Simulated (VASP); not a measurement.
# BP: relaxation of the cell

BP, F-43m (no. 216), 2 atoms in the cell. PBEsol; PAW potentials P, B (PBE set).

## Input

INCAR.step1:
```
SYSTEM = BP
PREC = Accurate
ENCUT = 580
EDIFF = 1E-8
ISMEAR = 0
SIGMA = 0.02
LREAL = .FALSE.
LASPH = .TRUE.
ALGO = Normal
NELM = 120
LWAVE = .FALSE.
LCHARG = .FALSE.
GGA = PS
IBRION = 2
ISIF = 3
NSW = 60
EDIFFG = -0.005
KPAR = 2
```

INCAR.step2, as INCAR.step1 but for:
```
- IBRION = 2
- EDIFFG = -0.005
+ IBRION = 1
+ EDIFFG = -0.001
```

KPOINTS:
```
k-points
0
Gamma
  11 11 11
```

POSCAR.step1:
```
BP
1.0
    0.0000000000      2.2690000000      2.2690000000
    2.2690000000      0.0000000000      2.2690000000
    2.2690000000      2.2690000000      0.0000000000
P B
1 1
Direct
    0.7500000000      0.7500000000      0.7500000000
    0.0000000000      0.0000000000      0.0000000000
```

Commands (each step's output is kept before the next begins):
```
cat potpaw_PBE.64/P/POTCAR potpaw_PBE.64/B/POTCAR > POTCAR
cp INCAR.step1 INCAR
cp POSCAR.step1 POSCAR
mpirun -np 2 vasp_std > vasp.out
cp CONTCAR POSCAR
cp INCAR.step2 INCAR
mpirun -np 2 vasp_std > vasp.out
```

## Result

- Volume (A^3): 23.102
- Pressure left (GPa): 0.00
- Ionic steps: 4
- SCF steps in all: 48

Ionic steps:

| Step | Energy (eV) | Volume (A^3/atom) | Pressure (GPa) | SCF steps |
|---|---|---|---|---|
| 1 | -13.67372 | 11.6816 | -1.86 | 15 |
| 2 | -13.67438 | 11.4541 | 1.45 | 9 |
| 3 | -13.67526 | 11.5511 | 0.00 | 9 |
| 4 | -13.67513 | 11.5511 | 0.00 | 15 |

The volume after each pass is 11.5511, 11.5511 A^3/atom.

VASP 6.6.1 took 34 s on 2 cores (Intel Xeon Platinum 8259CL @ 2.50GHz (Skylake/Cascade Lake)), a shared host.
